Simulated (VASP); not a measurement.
A calculation with VASP 6.6.1 of CoSnN (ASE script, structure typed inline):

Contents of run.py:

```python
from ase import Atoms
from ase.calculators.vasp import Vasp
from ase.dft.bandgap import bandgap

atoms = Atoms(
    ['Sn', 'Sn', 'Co', 'Co', 'N', 'N'],
    cell=[[1.525357, -2.636418, 0.0], [1.525357, 2.636418, 0.0], [0.0, 0.0, 11.774627]],
    scaled_positions=[[0.9987305, 0.0012695, 0.927024], [0.0012695, 0.9987305, 0.427024], [0.663689, 0.336311, 0.23038], [0.336311, 0.663689, 0.73038], [0.329732, 0.670268, 0.187236], [0.670268, 0.329732, 0.687236]],
    pbc=True,
)
atoms.set_initial_magnetic_moments([0.0, 0.0, 2.0, 2.0, 0.0, 0.0])
calc = Vasp(
    directory='calc',
    xc='rpbe',
    pp='PBE',
    setups='materialsproject',
    prec='Accurate',
    encut=520,
    ediff=1e-06,
    ismear=0,
    sigma=0.1,
    lreal=False,
    lasph=True,
    nelm=100,
    algo='Normal',
    isif=2,
    lwave=False,
    lcharg=True,
    ispin=2,
    lorbit=11,
    lmaxmix=4,
    lelf=True,
    lvhar=True,
    kpts=[10, 10, 3],
    gamma=True,
    nbands=41,
)
atoms.calc = calc

print('energy (eV):', atoms.get_potential_energy())
print('free energy (eV):', atoms.get_potential_energy(force_consistent=True))
print('forces (eV/A):')
print(atoms.get_forces())
print('stress (eV/A^3, Voigt):', atoms.get_stress())
print('Fermi level (eV):', calc.get_fermi_level())
print('moment (muB):', atoms.get_magnetic_moment())
print('site moments (muB):', atoms.get_magnetic_moments())
gap, top, bottom = bandgap(calc)
print('band gap (eV):', gap, 'from (spin, k, band)', top, 'to', bottom)
```

Potentials or basis: VASP PAW PBE potentials, release 64 (Sn_d, Co, N).

Launch:

```sh
$ python run.py
```

The cell comes from a database or a generator and needn't be the stable form of this composition.

**Question.** Write the same calculation in another form: native input, structure from a POSCAR.

**Answer.** As run:

File INCAR:

```
SYSTEM = CoSnN
PREC = Accurate
ENCUT = 520
EDIFF = 1E-6
ISMEAR = 0
SIGMA = 0.1
LREAL = .False.
LASPH = .True.
NELM = 120
ALGO = Fast
ISIF = 2
LWAVE = .False.
LCHARG = .False.
ISPIN = 2
MAGMOM = 0 0 2 2 0 0
LORBIT = 11
LMAXMIX = 4
GGA = RP
```

Contents of KPOINTS:

```
regular mesh
0
Gamma
  10 10 3
  0 0 0
```

POSCAR

```
CoSnN
3.0459
    0.500790242621     -0.865562887816      0.000000000000
    0.500790242621      0.865562887816      0.000000000000
    0.000000000000      0.000000000000      3.865729997702
Sn Co N
2 2 2
Direct
    0.9987305000      0.0012695000      0.9270240000
    0.0012695000      0.9987305000      0.4270240000
    0.6636890000      0.3363110000      0.2303800000
    0.3363110000      0.6636890000      0.7303800000
    0.3297320000      0.6702680000      0.1872360000
    0.6702680000      0.3297320000      0.6872360000
```

Potentials or basis: VASP PAW PBE potentials, release 64 (Sn_d, Co, N).

Run with:

```bash
$ cat potpaw_PBE.64/Sn_d/POTCAR potpaw_PBE.64/Co/POTCAR potpaw_PBE.64/N/POTCAR > POTCAR
$ mpirun -np 1 vasp_std > vasp.out
```

Both were run:

|  | ASE script, structure typed inline | native input, structure from a POSCAR |
| --- | --- | --- |
| Pressure | 1.8 GPa | 1.8 GPa |
| Largest force | 0.190 eV/Å | 0.190 eV/Å |
| Band gap on the k mesh | none (metal or under the smearing width) | none (metal or under the smearing width) |
| Net moment | 0.00 μB per cell | 0.00 μB per cell |
| Valence electrons inside the program's atomic spheres | Sn 12.27; Co 8.46; N 3.61 | Sn 12.27; Co 8.46; N 3.61 |

Keys that steer only the numerical path or the files written may differ.

Caveat: the starting moments collapsed, and a magnetic state may lie lower; the PAW data sets were made with another functional, which shifts forces and pressure a little; this functional lacks dispersion, which binds the layers, so the pressure and a relaxed spacing across them are unreliable.

Cost: of two timed runs behind this (RPBE single point; inputs of 6 atoms), the shorter needed 6 min of wall time and the longer 6.4 min, on one MPI rank of AMD EPYC 9R45 (Zen 5). The hosts were shared with other jobs.
